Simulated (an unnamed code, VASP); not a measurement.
# TiSe2: VASP beside the unnamed code, part 2 of 2

Wanted: the spread between two codes on one cell, functional and k mesh. The cell is taken from a series of VASP runs on this material, whose earlier steps may have relaxed, scaled or displaced it; both programs get it as it stands.

VASP 6.6.1 and the unnamed code.

So far: Set-up; VASP: band structure, HSE06.

**3. The unnamed code: band structure, HSE06**

Level of this step: the unnamed code beside VASP: Kohn-Sham DFT, plane waves, HSE06 (unnamed code).

The unnamed code runs on its default PAW (the set named soft_2) files.

The same cell, functional, mesh and smearing now go to the unnamed code, which takes its cutoff from its data sets.

input.yaml reads:

```yaml
crystal:
  lattice:
    - [3.5522165039, 0.0, 0.0]
    - [-1.7761082519, 3.0763097321, 0.0]
    - [0.0, 0.0, 6.2654175718]
  atoms:
    - { symbol: Ti, position: [0.0, 0.0, 0.0] }
    - { symbol: Se, position: [0.3333333333, 0.6666666667, 0.2433508538] }
    - { symbol: Se, position: [0.6666666667, 0.3333333333, 0.7566491462] }
hamiltonian:
  xc: { exchange: pbe, correlation: pbe, exx: { coeff: 0.25, omega: 0.2 } }
  pseudopotentials: { kind: paw }
kpoints:
  mp_grid: { grid: [5, 5, 3] }
  band_path:
    path:
      - [0.0, 0.0, 0.0]
      - [0.4, 0.0, 0.0]
      - [0.4, 0.2, 0.0]
      - [0.2, 0.2, 0.0]
      - [0.0, 0.0, 0.1]
      - [0.0, 0.0, 0.5]
      - [0.4, 0.0, 0.5]
      - [0.4, 0.2, 0.5]
      - [0.2, 0.2, 0.5]
      - [0.5, 0.0, 0.4]
      - [0.33333, 0.33333, 0.0]
      - [0.33333, 0.33333, 0.5]
    npoints: 1
scf:
  occupations: { method: gaussian, width: 0.05 }
  n_extra_bands: 7
output:
  forces: true
  stress: true
  eigenvalues: true
```

Launch:

```
$ dft run input.yaml --threads 4 --pin off --max-ram 9216MiB --backend cpu --events-out ev --progress --plain --runs-dir out
```

Numbers of over 12 decimals in the logs are rounded to 6 here.

What it wrote:

```text
Warning: output.stress: scf.convergence.dr2_threshold = 1e-7 eV (the SCF's general default) is looser than the 3e-10 eV advised for a printed stress (1e-10 eV for each atom of the cell: 3). What an SCF threshold leaves in a stress goes as its square root, and in the free energy as the threshold itself, and one threshold admits the most on a small cell: [figures from the program's tests cut] Set scf.convergence.dr2_threshold to 3e-10 eV or tighter. The threshold is an SCF's pass mark: one that does not reach it within its budget of iterations ends unconverged, or closes short of it on a stop that the run arms, and scf.convergence.dr2_threshold's page says what that costs each kind of run
Warning: output.stress: scf.exx.energy_threshold = 1e-6 eV is looser than the 3e-8 eV advised for a stress under a hybrid functional (1e-8 eV for each atom of the cell: 3). Every SCF of the exchange loop can meet its threshold on dr2 while the loop round them stops early: no threshold on dr2 bounds what that leaves in the stress. Set scf.exx.energy_threshold to 3e-8 eV or tighter. The threshold is the loop's pass mark: a loop that does not reach it within its budget of cycles ends unconverged, and scf.exx.energy_threshold's page has the law
scf.n_extra_bands = 7 over 22 filled bands (N_el = 44.0): the run solves 29 bands
Engine: dft, x86_64-unknown-linux-gnu
Pseudopotentials: kind: paw
Pseudopotential: Ti, paw, valence charge 12, recommended cutoff 420 eV (normal), Ti.paw
Pseudopotential: Se, paw, valence charge 16, recommended cutoff 420 eV (normal), Se.paw
Functional definition: unnamed
  parameter a_1 = 0.25
  parameter omega_1 = 0.2/angstrom
  exchange = pbe_x + (-a_1)*pbe_x_sr(omega_1) + a_1*exact_x_sr(omega_1)
  correlation = pbe_c
Crystal: 3 atoms, lattice volume = 68.467 Å³
Basis set: ecut = 420 eV, 1299 PW (Γ), exchange–correlation on 48×48×90 points (8 copies of the dense FFT grid, shifted against one another)
Bands: 29, of which v1, the nominal top of the filled ones, is band 22 counted from 1 (21 counted from 0)
Symmetry: 12 space group operations
Space group: P-3m1 (ITA 164), of the structure as read, at distance tolerance 4.1e-5 Å
k-points: 12 of 75
Non-local potential: Ti, projectors of the file, l = 0: 3, l = 1: 2, l = 2: 3, l = 3: 1
Non-local potential: Se, projectors of the file, l = 0: 2, l = 1: 2, l = 2: 3, l = 3: 1
PAW form: soft (Blöchl's): semilocal exchange-correlation on the pseudo side does not see the compensation charge
PAW frozen core: Ti, regenerated for the run's functional, and the local potential with it (the file was generated under x = pbe(κ = 0.804, μ = 0.219515), c = pbe(β = 0.066725))
PAW frozen core: Se, regenerated for the run's functional, and the local potential with it (the file was generated under x = pbe(κ = 0.804, μ = 0.219515), c = pbe(β = 0.066725))
PAW one-centre angular grid: Ti, 590 points (default); XC on 64 Gauss nodes
PAW one-centre angular grid: Se, 590 points (default); XC on 64 Gauss nodes
Initial density: superposition of atomic densities (neutral atoms: chi_scale 0, normalization atom), corrected by the library's trained network
Initial wavefunctions: pseudopotential atomic-orbital guess
Functional: x = pbe(κ = 0.804, μ = 0.219515), c = pbe(β = 0.066725), warm-up for x = pbe(κ = 0.804, μ = 0.219515) + 0.25 (exact − pbe) at short range (hse, ω = 0.2 Å⁻¹), c = pbe(β = 0.066725)
SCF iter   1: F=—  HF=-13441.156561 eV  |F-HF|=—  |Δ(HF+E_count)|=         —  Δρ=2.18e-3  dr2=3.92e-3  ethr=1.77e-3  ⟨swp⟩=6.8  Hψ=1321  notcnv=0
preconditioner: auto → none  [insulator: Δε(μ)=0.138 eV  Ē_g=8.535 eV  σ=0.050 eV  W_gap=0.95  n_scr=22 (ndim 8)  ℏωp=18.0 eV  f_vac=0.073  D(μ)=0.55/eV (n_scr^D=2)]
SCF iter   2: F=—  HF=-13441.159183 eV  |F-HF|=—  |Δ(HF+E_count)|=   2.62e-3  Δρ=3.85e-3  dr2=2.15e-2  ethr=8.90e-6  ⟨swp⟩=3.8  Hψ=931  notcnv=0
SCF iter   3: F=—  HF=-13441.157197 eV  |F-HF|=—  |Δ(HF+E_count)|=   1.99e-3  Δρ=1.49e-3  dr2=3.30e-3  ethr=8.90e-6  ⟨swp⟩=3.5  Hψ=884  notcnv=0
iter 4 solved again at ethr=3.79e-7 eV; its pass at ethr=7.49e-6 eV (dr2=1.67e-4 eV) is discarded
SCF iter   4: F=—  HF=-13441.156972 eV  |F-HF|=—  |Δ(HF+E_count)|=   2.25e-4  Δρ=4.16e-4  dr2=1.61e-4  ethr=3.79e-7  ⟨swp⟩=2.2  Hψ=1228  notcnv=0
SCF iter   5: F=—  HF=-13441.157007 eV  |F-HF|=—  |Δ(HF+E_count)|=   3.44e-5  Δρ=6.69e-5  dr2=1.90e-6  ethr=3.66e-7  ⟨swp⟩=2.9  Hψ=628  notcnv=0
SCF iter   6: F=—  HF=-13441.157010 eV  |F-HF|=—  |Δ(HF+E_count)|=   3.43e-6  Δρ=1.77e-5  dr2=2.53e-7  ethr=4.32e-9  ⟨swp⟩=4.0  Hψ=972  notcnv=0
SCF iter   7: F=-13441.157010 eV  HF=-13441.157010 eV  |F-HF|=5.27e-9  |Δ(HF+E_count)|=   1.54e-7  Δρ=4.74e-6  dr2=6.87e-9  ethr=5.75e-10  ⟨swp⟩=3.1  Hψ=683  notcnv=0
SCF 1 converged in 7 iterations: F = -13441.157010 eV  dr2 = 6.87e-9
  greatest PAW one-centre occupation: 1.000 electrons in one spin orbital (limit 2), on the Se atom at site 2 (counted from 0), in its partial waves of l = 2
Initial density: handed on by an earlier stage of this run
Initial wavefunctions: those handed on with the density
Functional: x = pbe(κ = 0.804, μ = 0.219515) + 0.25 (exact − pbe) at short range (hse, ω = 0.2 Å⁻¹), c = pbe(β = 0.066725)
[...]
SCF 2 stopped early in 14 iterations: F = -13443.748595 eV  dr2 = 6.50e-6
  Residual-converged pass: ⟨swp⟩=4.0  Hψ=1072  notcnv=0  max |occ|·‖R‖ = 6.5e-6 eV (tolerance 6.7e-6 eV)  dr2=6.68e-6  dr2_onsite=3.42e-7  max |Δocc| = 2.7e-7
hybrid outer 1: dexx = +5.457e-2 eV, tail = 3.46e-4 eV
Exchange kernel: α = 0.2500, screened, ω = 0.2000 Å⁻¹, Wigner–Seitz truncation, v(0) = 1122.2285 eV·Å³, q-mesh 5×5×3, nearest image of the exchange supercell L = 17.76 Å, pair-density grid 18×18×30, without the augmentation charges, whose exchange is taken in its separable form by FFT convolution over the k-point mesh (sized by the pseudopotential files, 24×24×45 at the most), smooth part of the exact exchange by density-matrix convolution
Frozen-core exchange: fock
[...]
preconditioner: auto → none  [insulator: Δε(μ)=0.069 eV  Ē_g=9.878 eV  σ=0.050 eV  W_gap=0.64  n_scr=22 (ndim 8)  ℏωp=18.0 eV  f_vac=0.077  D(μ)=1.24/eV (n_scr^D=2)]
SCF iter   2: F=—  HF=-13443.748410 eV  |F-HF|=—  |Δ(HF+E_count)|=   6.51e-6  Δρ=6.74e-5  dr2=4.44e-6  ethr=6.42e-9  ⟨swp⟩=4.0  Hψ=1148  notcnv=0
SCF iter   3: F=—  HF=-13443.748412 eV  |F-HF|=—  |Δ(HF+E_count)|=   2.46e-6  Δρ=1.06e-4  dr2=1.78e-5  ethr=6.42e-9  ⟨swp⟩=3.1  Hψ=723  notcnv=0  recentre
SCF iter   4: F=—  HF=-13443.748410 eV  |F-HF|=—  |Δ(HF+E_count)|=   2.49e-6  Δρ=2.64e-5  dr2=4.41e-7  ethr=6.42e-9  ⟨swp⟩=3.1  Hψ=708  notcnv=0
SCF iter   5: F=—  HF=-13443.748410 eV  |F-HF|=—  |Δ(HF+E_count)|=   2.31e-8  Δρ=4.52e-6  dr2=1.50e-8  ethr=9.42e-10  ⟨swp⟩=3.5  Hψ=708  notcnv=0  defer=2
SCF iter   6: F=—  HF=-13443.748410 eV  |F-HF|=—  |Δ(HF+E_count)|=   4.29e-9  Δρ=2.78e-6  dr2=2.11e-8  ethr=3.27e-11  ⟨swp⟩=4.2  Hψ=967  notcnv=0  defer=2
SCF iter   7: F=-13443.748410 eV  HF=-13443.748410 eV  |F-HF|=2.64e-10  |Δ(HF+E_count)|=   3.61e-9  Δρ=6.39e-7  dr2=3.77e-10  ethr=3.27e-11  ⟨swp⟩=3.2  Hψ=655  notcnv=0  defer=1
SCF 3 converged in 7 iterations: F = -13443.748410 eV  dr2 = 3.77e-10
  Residual-converged pass: ⟨swp⟩=4.0  Hψ=975  notcnv=0  max |occ|·‖R‖ = 2.6e-7 eV (tolerance 2.7e-7 eV)  dr2=3.97e-10  dr2_onsite=1.21e-10  max |Δocc| = 2.1e-12
hybrid outer 2: dexx = +3.158e-6 eV, tail = 7.62e-8 eV, Δε = 3.00e-3 eV (about 9.29e-5 eV left of the loop's levels), ΔF = 2.36e-2 eV/Å (tail 2.88e-3)
Exchange kernel: α = 0.2500, screened, ω = 0.2000 Å⁻¹, Wigner–Seitz truncation, v(0) = 1122.2285 eV·Å³, q-mesh 5×5×3, nearest image of the exchange supercell L = 17.76 Å, pair-density grid 18×18×30, without the augmentation charges, whose exchange is taken in its separable form by FFT convolution over the k-point mesh (sized by the pseudopotential files, 24×24×45 at the most), smooth part of the exact exchange by density-matrix convolution
Frozen-core exchange: fock
SCF iter   1: F=—  HF=-13443.748409 eV  |F-HF|=—  |Δ(HF+E_count)|=         —  Δρ=4.53e-6  dr2=2.85e-8  ethr=8.66e-10  ⟨swp⟩=6.2  Hψ=833  notcnv=0
preconditioner: auto → none  [insulator: Δε(μ)=0.068 eV  Ē_g=9.878 eV  σ=0.050 eV  W_gap=0.63  n_scr=22 (ndim 8)  ℏωp=18.0 eV  f_vac=0.077  D(μ)=1.26/eV (n_scr^D=2)]
SCF iter   2: F=—  HF=-13443.748409 eV  |F-HF|=—  |Δ(HF+E_count)|=   1.41e-8  Δρ=7.68e-6  dr2=8.50e-8  ethr=5.24e-11  ⟨swp⟩=3.7  Hψ=774  notcnv=0
SCF iter   3: F=—  HF=-13443.748409 eV  |F-HF|=—  |Δ(HF+E_count)|=   8.02e-9  Δρ=2.96e-6  dr2=1.04e-8  ethr=5.24e-11  ⟨swp⟩=3.1  Hψ=682  notcnv=0
SCF iter   4: F=-13443.748409 eV  HF=-13443.748409 eV  |F-HF|=4.73e-11  |Δ(HF+E_count)|=   1.02e-9  Δρ=5.07e-7  dr2=8.21e-11  ethr=2.13e-11  ⟨swp⟩=2.6  Hψ=626  notcnv=0  defer=6
SCF 4 converged in 4 iterations: F = -13443.748409 eV  dr2 = 8.21e-11
  Residual-converged pass: ⟨swp⟩=4.0  Hψ=960  notcnv=0  max |occ|·‖R‖ = 2.7e-7 eV (tolerance 2.7e-7 eV)  dr2=1.08e-10  dr2_onsite=2.32e-11  max |Δocc| = 1.1e-11
hybrid outer 3: dexx = +1.237e-8 eV, tail = 3.04e-10 eV, Δε = 2.19e-4 eV (about 1.80e-5 eV left of the loop's levels), ΔF = 9.97e-5 eV/Å (tail 1.13e-4)
NSCF: frozen V_eff on 12 k-points
hybrid SCF converged: 3 outer / 25 inner (+7 warm-up), last move |dexx| = 1.24e-8 eV, tail = 3.04e-10 eV
Stability not checked: this state was not tested for a lower state beside it, because the functional holds exact exchange (a hybrid, or Hartree-Fock), whose exchange loop this test does not read (fock_operator; see scf.lower_state_search)
Free energy (F): -13443.748409 eV
Frozen-core exchange: fock
Harris-Foulkes:  -13443.748409 eV  (|F-HF|=4.73e-11)
Internal energy: -13443.746839 eV  (E = F + TS)
E sigma→0 (E₀):  -13443.747624 eV
Entropy (-TS):   -0.001571 eV (-0.524 meV/atom)
Fermi energy:    9.045472 eV
--- Per-component energies (eV) ---
  E_band       = -1085.292970
  E_kinetic    = 507.021802
  E_local      = -6104.002572  (includes V_loc(G=0)·N_el)
  E_nonlocal   = -1189.823676
  E_hartree    = 2936.188743
  E_xc         = -246.808444
  E_vxc        = -255.862136  (∫ρ·V_xc dr)
  E_exx        = -176.753080  (= α·E_x^exact, valence–valence)
  E_paw        = -4749.797271  (= ΣΔE_a)
  E_vpaw       = 438.503474  (= ΣTr[D̂ρ^β])
  E_aug_tail   = -0.001092  (compensation charges beyond the density's cutoff)
  E_ewald      = -4417.457023
  E_core_change = -2.314228  (= ΣΔE_core)
  E_smearing   = -0.001571  (= −TS)
  E_closure    = 0.000002  (closes the sum)
  Σ components = -13443.748409   (vs F -13443.748409, Δ=-1.82e-12)
--- Forces (eV/Å), atoms counted from 1 ---
  atom   1  Ti     0.00000000     0.00000000     0.00000000
  atom   2  Se    -0.00000000    -0.00000000    -0.23213718
  atom   3  Se     0.00000000     0.00000000     0.23213718
  max |Σ_I F_I| component: 1.16e-18 eV/Å
--- Stress (GPa, compression-positive) ---
        0.122107       0.000000       0.000000
        0.000000       0.122107       0.000000
        0.000000       0.000000      -0.808296
  P = ⅓ Tr σ = -0.1880 GPa (-1.880 kbar)
--- Band table (eV; the first three rows and the last of 12) ---
  k-point 0: bands = [... 18 lower, 5.7464, 8.3559, 9.0246, 9.0246, 9.5891, 9.5891, 9.9811, 12.6272, ... 3 higher]
  k-point 1: bands = [... 18 lower, 5.7707, 6.6477, 8.9174, 8.9174, 9.5849, 9.5849, 10.4531, 12.7923, ... 3 higher]
  k-point 2: bands = [... 18 lower, 5.8371, 6.1808, 7.7355, 8.0767, 9.5868, 10.6106, 10.6306, 12.0197, ... 3 higher]
  k-point 11: bands = [... 18 lower, 5.0979, 5.4039, 5.8954, 6.3239, 10.0220, 10.7798, 10.9377, 11.8998, ... 3 higher]
```

Wall time 71 s (4 threads of Intel Xeon Platinum 8375C at 2.90GHz (Ice Lake), shared host); peak memory 1.3 GiB.

**4. Differences**

Known differences besides the potentials themselves: exact exchange at q = 0 is treated differently, which shows on coarse meshes; VASP keeps PBE cores, the unnamed code makes them for the functional; the data sets hold 44 valence electrons in the unnamed code (default PAW (the set named soft_2) files) and 24 in VASP; the cutoff is 420 eV in the unnamed code and 400 eV in VASP; VASP takes a coarser grid for exact exchange (PRECFOCK = Fast). Total energies have different zeros and are not compared.

Forces (eV/Å; atoms numbered as in POSCAR):

| atom | unnamed code x, y, z | VASP x, y, z |
| --- | --- | --- |
| Ti1 | 0.000, 0.000, 0.000 | 0.000, 0.000, 0.000 |
| Se2 | 0.000, 0.000, -0.232 | 0.000, 0.000, -0.249 |
| Se3 | 0.000, 0.000, 0.232 | 0.000, 0.000, 0.249 |

The forces differ by 7.9 meV/Å r.m.s., which is 6.7 % of the r.m.s. force of 0.12 eV/Å (both taken over all components). Levels from 3 eV below to 2 eV above the Fermi level differ by 5 meV r.m.s. and 9 meV at most; each VASP level is matched to the nearest of the unnamed code, which flatters the figure a little.

**5. Outcome**

```
r.m.s. difference of levels near the Fermi level (band structure, HSE06) : 5.1 meV
r.m.s. force difference (band structure, HSE06)                          : 7.9 meV/Å
```

What this shows: The r.m.s. force difference is 7.9 meV/Å (band structure, HSE06), within the 12 meV/Å picked in this series as the mark of a large difference. Such differences can come from data sets, numerical settings and the points named under the comparisons, not from the functional's error against experiment.

[Lines on the potential files, build, host, timing and source positions are cut from VASP's logs without a mark.]

[Logs are printed without paths, hosts, clocks, repeated set-up lines and the standing remarks that a program may print on its own settings, such as how far it seeks lower states.]

[Hosts, paths, dates, database ids (printed as entryN), source tags and the programs' standing remarks are cut or masked in the printed files.]
